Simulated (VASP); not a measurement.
**TaCo: single point with PBEsol**

Crystal: TaCo.

```
Ta Co
1.0
     3.10878    0.00000    0.00000
     0.00000    3.10878    0.00000
     0.00000    0.00000    3.10878
Ta Co
1 1
Direct
  0.00000 0.00000 0.00000
  0.50000 0.50000 0.50000
```

The cell comes from a database or a generator and needn't be the stable form of this composition.

| Quantity | Value |
| --- | --- |
| Program | VASP 6.6.1 |
| Task | single point |
| Functional | PBEsol |
| Potentials or basis | VASP PAW PBE potentials, release 64 (Ta_pv, Co) |
| Cutoff | 520 eV |
| k mesh | 9 × 9 × 9 |
| Occupations | fermi-dirac, width 0.1 eV |
| Spin | collinear spin, typed start |
| Starting moments | [0.0, 1.8] μB |

* Pressure: -14.1 GPa
* Band gap on the k mesh: none (metal or under the smearing width)
* Net moment: 1.55 μB per cell
* Site moments: Ta +0.19; Co +1.31 μB
* Valence electrons inside the program's atomic spheres: Ta 8.77; Co 8.26

Levels at points of the mesh, in eV from the Fermi level:
Spin up:
```csv
k point,band 8,band 9,band 10,band 11,band 12,band 13,band 14,band 15
"(0.00, 0.00, 0.00)",-2.23,-2.23,-0.14,-0.14,3.83,3.83,3.83,7.77
```
Spin down:
| k point | band 5 | band 6 | band 7 | band 8 | band 9 | band 10 | band 11 | band 12 | band 13 | band 14 |
| --- | --- | --- | --- | --- | --- | --- | --- | --- | --- | --- |
| (0.00, 0.00, 0.00) | -3.96 | -3.96 | -1.40 | -1.40 | -1.40 | 1.03 | 1.03 | 4.06 | 4.06 | 4.06 |

Run time: 16 s on 1 thread of Intel(R) Xeon(R) 6975P-C (Granite Rapids), with other jobs on the host, peak memory 0.17 GiB.

Caveat: the PAW data sets were made with another functional, which shifts forces and pressure a little. The run has no spin-orbit coupling, so splittings on Ta are missing.
